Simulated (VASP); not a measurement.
# BaTe (Fm-3m) in VASP: further runs

The runs below take BaTe through single point, relaxation of cell and atoms, with PBE.

Program: VASP 6.6.1. These are calculated values, not measurements. Logs are shortened: lines on timing, memory, paths and dates and some standing lists are left out, and cuts for length are marked.

### Step 1. The structure

It takes space group Fm-3m (No. 225, cubic). The conventional cell has a = 7.066 Å, b = 7.066 Å, c = 7.066 Å, α = 90.00°, β = 90.00°, γ = 90.00°. Ba (site symmetry m-3m) is surrounded by 6 Te at 3.53 Å. Around Te (site symmetry m-3m) lie 6 Ba at 3.53 Å.

### Step 2. Single point, PBE

INCAR

```
ALGO     = Normal         # electronic algorithm
EDIFF    = 1E-6           # SCF threshold, eV
ENCUT    = 520            # plane-wave cutoff, eV
GGA      = PE             # functional
ISIF     = 2              # what is computed and relaxed
ISMEAR   = 0              # smearing method
LASPH    = True           # aspherical terms in the spheres
LCHARG   = True           # write CHGCAR
LELF     = True           # ELF
LREAL    = False          # projectors in reciprocal space
LVHAR    = True         
LWAVE    = False          # write WAVECAR
NBANDS   = 15             # bands
NELM     = 60             # most SCF steps
PREC     = Accurate       # precision mode
SIGMA    = 0.02           # smearing width, eV
```

KPOINTS

```
k-points
0
Gamma
  8 8 8
```

POSCAR

```
BaTe
1.0
    0.0000000000      3.5329077700      3.5329077700
    3.5329077700      0.0000000000      3.5329077700
    3.5329077700      3.5329077700      0.0000000000
Ba Te
1 1
Direct
    0.0000000000      0.0000000000      0.0000000000
    0.5000000000      0.5000000000      0.5000000000
```

Potentials or basis: VASP PAW PBE potentials, release 64 (Ba_sv, Te).

The run is started by

```
$ cat potpaw_PBE.64/Ba_sv/POTCAR potpaw_PBE.64/Te/POTCAR > POTCAR
$ mpirun -np 1 vasp_std > vasp.out
```

OUTCAR:

```text
EDIFF = 1E-6
   ENCUT = 520
   GGA = PE
   ISIF = 2
   ISMEAR = 0
   LASPH = True
   LREAL = False
   NELM = 60
   PREC = Accurate

 ion  position               nearest neighbor table
   1  0.000  0.000  0.000-   2 3.53   2 3.53   2 3.53   2 3.53   2 3.53   2 3.53
   2  0.500  0.500  0.500-   1 3.53   1 3.53   1 3.53   1 3.53   1 3.53   1 3.53

  LATTYP: Found a face centered cubic cell.
 ALAT       =     7.0658155400

  Lattice vectors:

 A1 = (   0.0000000000,   3.5329077700,   3.5329077700)
 A2 = (   3.5329077700,   0.0000000000,   3.5329077700)
 A3 = (   3.5329077700,   3.5329077700,   0.0000000000)

Analysis of symmetry for initial positions (statically):
=====================================================================
 Subroutine PRICEL returns:
 Original cell was already a primitive cell.

 Routine SETGRP: Setting up the symmetry group for a
 face centered cubic supercell.

 Subroutine GETGRP returns: Found 48 space group operations
 (whereof 48 operations were pure point group operations)
 out of a pool of 48 trial point group operations.

The static configuration has the point symmetry O_h .

Analysis of symmetry for dynamics (positions and initial velocities):
=====================================================================
 Subroutine PRICEL returns:
 Original cell was already a primitive cell.

 Routine SETGRP: Setting up the symmetry group for a
 face centered cubic supercell.

 Subroutine GETGRP returns: Found 48 space group operations
 (whereof 48 operations were pure point group operations)
 out of a pool of 48 trial point group operations.

The dynamic configuration has the point symmetry O_h .

 Subroutine INISYM returns: Found 48 space group operations
 (whereof 48 operations are pure point group operations),
 and found     1 'primitive' translations

----------------------------------------------------------------------------------------

                                     Primitive cell

  volume of cell :      88.1915

  direct lattice vectors                    reciprocal lattice vectors
     0.000000000  3.532907770  3.532907770    -0.141526480  0.141526480  0.141526480
     3.532907770  0.000000000  3.532907770     0.141526480 -0.141526480  0.141526480
     3.532907770  3.532907770  0.000000000     0.141526480  0.141526480 -0.141526480

  length of vectors
     4.996286083  4.996286083  4.996286083     0.245131054  0.245131054  0.245131054

  position of ions in fractional coordinates (direct lattice)
[... 85 lines left out ...]
   ISIF   =      2    stress and relaxation
   ISYM   =      2    0-nonsym 1-usesym 2-fastsym
   POTIM  = 0.5000    time-step for ionic-motion
   TEBEG  =    0.0;   TEEND  =   0.0 temperature during run
   PSTRESS=    0.0 pullay stress
   NELECT =      16.0000    total number of electrons
   NUPDOWN=      -1.0000    fix difference up-down
   EMIN   =  10.00;   EMAX   =-10.00  energy-range for DOS
   EFERMI =   0.00;   METHOD = LEGACY
   ISMEAR =     0;   SIGMA  =   0.02  broadening in eV -4-tet -1-fermi 0-gaus
   EFERMI_NEDOS =   21; number of points for ismear=-14 and -15
   IALGO  =     38    algorithm
   IMIX   =      4    mixing-type and parameters
     AMIX     =   0.40;   BMIX     =  1.00
     AMIX_MAG =   1.60;   BMIX_MAG =  1.00
  volume/ion in A,a.u.               =      44.10       297.57
  Fermi-wavevector in a.u.,A,eV,Ry     =   0.926771  1.751344 11.686110  0.858905
  Thomas-Fermi vector in A             =   2.052769
   LORBIT       =      0    0 simple, 1 ext, 2 COOP (PROOUT), +10 PAW based schemes
   GGA     = PE    functional components
   LHFCALC =     F    Hartree Fock is set to
   AEXX    =    0.0000 exact exchange contribution
   IVDW    =     0    specifies the selected vdW correction
   LEPSILON=     F    determine dielectric tensor
   LRPA    =     F    only Hartree local field effects (RPA)
 non-spin polarized calculation
 Gauss-broadening in eV      SIGMA  =   0.02
  energy-cutoff  :      520.00
  volume of cell :       88.19
 maximum number of plane-waves:      2421
 NGX is ok and might be reduce to    40
   NGX = 19   NGY = 19   NGZ = 19

 number of electron      16.0000000 magnetization

 Free energy of the ion-electron system (eV)
  ---------------------------------------------------
  ext. energy  EPLUGINS =         0.00000000
  ---------------------------------------------------
  free energy    TOTEN  =        -8.62873349 eV

  energy without entropy =       -8.62873349  energy(sigma->0) =       -8.62873349

 E-fermi :   2.2424     XC(G=0):  -8.1342

 val. band max:        2.1025081112   @ k =   0.0000   0.0000   0.0000
 cond. band min:       3.6814129314   @ k =   0.5000   0.5000   0.0000
 fundamental gap:      1.5789048202
 Fermi energy:         2.2423757348

 k-point     1 :       0.0000    0.0000    0.0000
  band No.  band energies     occupation
      1     -24.9912      2.00000
      2     -10.1358      2.00000
      3     -10.1358      2.00000
      4     -10.1358      2.00000
      5      -7.3776      2.00000
      6       2.1025      2.00000
      7       2.1025      2.00000
      8       2.1025      2.00000
      9       4.9051      0.00000
     10       5.0447      0.00000
     11       5.0447      0.00000
     12       5.0447      0.00000
     13       5.6322      0.00000
     14       5.6322      0.00000
[... 401 lines left out ...]
      2     -10.4201      2.00000
      3     -10.2069      2.00000
      4     -10.1708      2.00000
      5      -6.8601      2.00000
      6       0.3399      2.00000
      7       1.1040      2.00000
      8       1.1401      2.00000
      9       5.7792      0.00000
     10       6.0431      0.00000
     11       7.2364      0.00000
     12       7.4707      0.00000
     13       7.9459      0.00000
     14       8.8001      0.00000
     15       9.9679      0.00000

 [... further k-points ...]
[... 5 lines left out ...]
  --------------------------------------------------------------------------------------
  -------------------------------------------------------------------------------------
  Total        0.1562848      0.1562848      0.1562848     -0.0000000      0.0000000      0.0000000
  in kB        2.8392282      2.8392282      2.8392282     -0.0000000      0.0000000      0.0000000
  external PRESSURE =       2.8392282 kB  Pullay stress =       0.0000000 kB

 VOLUME and BASIS-vectors are now :
 -----------------------------------------------------------------------------
  energy-cutoff  :      520.00
  volume of cell :       88.19
      direct lattice vectors                 reciprocal lattice vectors
     0.000000000  3.532907770  3.532907770    -0.141526480  0.141526480  0.141526480
     3.532907770  0.000000000  3.532907770     0.141526480 -0.141526480  0.141526480
     3.532907770  3.532907770  0.000000000     0.141526480  0.141526480 -0.141526480

 POSITION                                       TOTAL-FORCE (eV/Angst)
 -----------------------------------------------------------------------------------
      0.00000      0.00000      0.00000         0.000000      0.000000      0.000000
      3.53291      3.53291      3.53291        -0.000000     -0.000000     -0.000000
 -----------------------------------------------------------------------------------
    total drift:                                0.000000     -0.000000     -0.000000

  FREE ENERGIE OF THE ION-ELECTRON SYSTEM (eV)
  ---------------------------------------------------
  free  energy   TOTEN  =        -8.6287334910 eV

  energy  without entropy=       -8.6287334910  energy(sigma->0) =       -8.62873349
```

Run time: 22 s. Hardware: 1 thread of Intel Xeon 6975P-C (Granite Rapids), shared host; peak memory 0.25 GiB.

What came out:

| Quantity | Value |
| --- | --- |
| Free energy | -8.6287 eV |
| Pressure | 0.3 GPa |
| Band gap on the k mesh | 1.58 eV, indirect (least direct gap 1.96 eV) |

Caveat: spin-orbit coupling is left out, which moves the levels of the heavy elements.

### Step 3. Relaxation of cell and atoms, PBE

This run uses another cell than the first one, of 39.65 Å³/atom, 0.899 times its volume.

INCAR

```
SYSTEM = BaTe
PREC = Accurate ; ENCUT = 600
EDIFF = 1E-6 ; ISMEAR = 0
SIGMA = 0.02 ; LREAL = .FALSE.
LASPH = .TRUE. ; NELM = 80
ALGO = Normal ; ISIF = 3
LWAVE = .FALSE. ; LCHARG = .FALSE.
GGA = PE ; IBRION = 2
NSW = 100 ; EDIFFG = -0.005
```

KPOINTS

```
regular mesh
0
G
  8 8 8
  0 0 0
```

POSCAR

```
BaTe
1.0
    0.0000000000      3.4100000000      3.4100000000
    3.4100000000      0.0000000000      3.4100000000
    3.4100000000      3.4100000000      0.0000000000
Ba Te
1 1
Direct
    0.0000000000      0.0000000000      0.0000000000
    0.5000000000      0.5000000000      0.5000000000
```

Potentials or basis: VASP PAW PBE potentials, release 64 (Ba_sv, Te).

The run is started by

```
$ cat potpaw_PBE.64/Ba_sv/POTCAR potpaw_PBE.64/Te/POTCAR > POTCAR
$ mpirun -np 1 vasp_std > vasp.out
```

Run time: 59 s. Hardware: 1 thread of Intel Xeon 6975P-C (Granite Rapids), shared host; peak memory 0.26 GiB.

Results (log left out):

```yaml
Free_energy: -8.6294 eV
Relaxed_volume: 44.55 Å³/atom
Relaxed_cell: a = 5.013 Å, b = 5.013 Å, c = 5.013 Å, α = 60.00°, β = 60.00°, γ = 60.00°
Space_group_after_relaxing_to_0.05_Å: Fm-3m (No. 225)
Energy_gained_by_relaxing: 58.1 meV/atom
Ionic_steps: 5
Pressure_after_relaxing: 0.0 GPa
Band_gap_on_the_k_mesh: 1.60 eV, indirect (least direct gap 1.98 eV)
```

Step by step:
```
step  energy change (eV)  largest force (eV/Å)  pressure (GPa)  volume (Å³)
   1              0.0000                0.0000            4.24        79.30
   2             -0.1083                0.0000           -0.85        91.98
   3             -0.1163                0.0000            0.02        88.99
   4             -0.1163                0.0000           -0.03        89.20
   5             -0.1163                0.0000           -0.01        89.10
```

Final structure:
```xyz
2
Lattice="0.0000 3.5450 3.5450 3.5450 0.0000 3.5450 3.5450 3.5450 0.0000" Properties=species:S:1:pos:R:3 pbc="T T T"
Ba    3.5450    3.5450    0.0000
Te    3.5450    3.5450    3.5450
```

Levels at points of the mesh, in eV from the valence-band top:
| k point | band 5 | band 6 | band 7 | band 8 | band 9 | band 10 | band 11 | band 12 |
| --- | --- | --- | --- | --- | --- | --- | --- | --- |
| (0.00, 0.00, 0.00) | -9.46 | 0.00 | 0.00 | 0.00 | 2.76 | 2.95 | 2.95 | 2.95 |
| (0.50, 0.00, 0.00) | -8.83 | -2.13 | -1.05 | -1.05 | 4.14 | 4.66 | 4.80 | 4.80 |
| (0.50, 0.50, 0.00) | -9.26 | -1.12 | -0.38 | -0.38 | 1.60 | 4.37 | 4.48 | 5.42 |

Caveat: spin-orbit coupling is left out, which moves the levels of the heavy elements; the volume moved by +12 % from the deposited cell, more than functionals usually miss.

### Step 4. Relaxation of cell and atoms, PBE

INCAR

```
SYSTEM = BaTe
ALGO = Normal
EDIFF = 1E-6
EDIFFG = -0.005
ENCUT = 600
GGA = PE
IBRION = 2
ISIF = 3
ISMEAR = 0
LASPH = .True.
LCHARG = .False.
LREAL = .False.
LWAVE = .False.
NELM = 80
NSW = 100
PREC = Accurate
SIGMA = 0.02
```

KPOINTS

```
k-points
0
Gamma
  8 8 8
  0 0 0
```

POSCAR

```
BaTe
1.0
    0.0000000000      3.5329077700      3.5329077700
    3.5329077700      0.0000000000      3.5329077700
    3.5329077700      3.5329077700      0.0000000000
Ba Te
1 1
Direct
    0.0000000000      0.0000000000      0.0000000000
    0.5000000000      0.5000000000      0.5000000000
```

The run is started by

```
$ cat potpaw_PBE.64/Ba_sv/POTCAR potpaw_PBE.64/Te/POTCAR > POTCAR
$ mpirun -np 1 vasp_std > vasp.out
```

It took 38 s on 1 thread of Intel Xeon 6975P-C (Granite Rapids), shared host; peak memory 0.26 GiB.

Results (log left out):

| Property | Result |
| --- | --- |
| Free energy | -8.6298 eV |
| Relaxed volume | 44.52 Å³/atom |
| Relaxed cell | a = 5.012 Å, b = 5.012 Å, c = 5.012 Å, α = 60.00°, β = 60.00°, γ = 60.00° |
| Space group after relaxing (to 0.05 Å) | Fm-3m (No. 225) |
| Energy gained by relaxing | 0.4 meV/atom |
| Ionic steps | 3 |
| Pressure after relaxing | 0.0 GPa |
| Band gap on the k mesh | 1.60 eV, indirect (least direct gap 1.98 eV) |

Step by step:
| step | energy change (eV) | largest force (eV/Å) | pressure (GPa) | volume (Å³) |
| --- | --- | --- | --- | --- |
| 1 | 0.0000 | 0.0000 | 0.29 | 88.19 |
| 2 | -0.0007 | 0.0000 | -0.05 | 89.20 |
| 3 | -0.0008 | 0.0000 | 0.00 | 89.05 |

Final structure:
```
CELL_PARAMETERS angstrom
0.00000 3.54427 3.54427
3.54427 0.00000 3.54427
3.54427 3.54427 0.00000
ATOMIC_POSITIONS crystal
Ba 0.00000 0.00000 0.00000
Te 0.50000 0.50000 0.50000
```

Levels at points of the mesh, in eV from the valence-band top:
| k point | band 4 | band 5 | band 6 | band 7 | band 8 | band 9 | band 10 | band 11 | band 12 |
| --- | --- | --- | --- | --- | --- | --- | --- | --- | --- |
| (0.00, 0.00, 0.00) | -12.26 | -9.46 | 0.00 | 0.00 | 0.00 | 2.77 | 2.95 | 2.95 | 2.95 |
| (0.50, 0.00, 0.00) | -12.27 | -8.83 | -2.14 | -1.06 | -1.06 | 4.14 | 4.66 | 4.81 | 4.81 |
| (0.50, 0.50, 0.00) | -12.33 | -9.26 | -1.12 | -0.38 | -0.38 | 1.60 | 4.37 | 4.48 | 5.42 |

Caveat: spin-orbit coupling is left out, which moves the levels of the heavy elements.
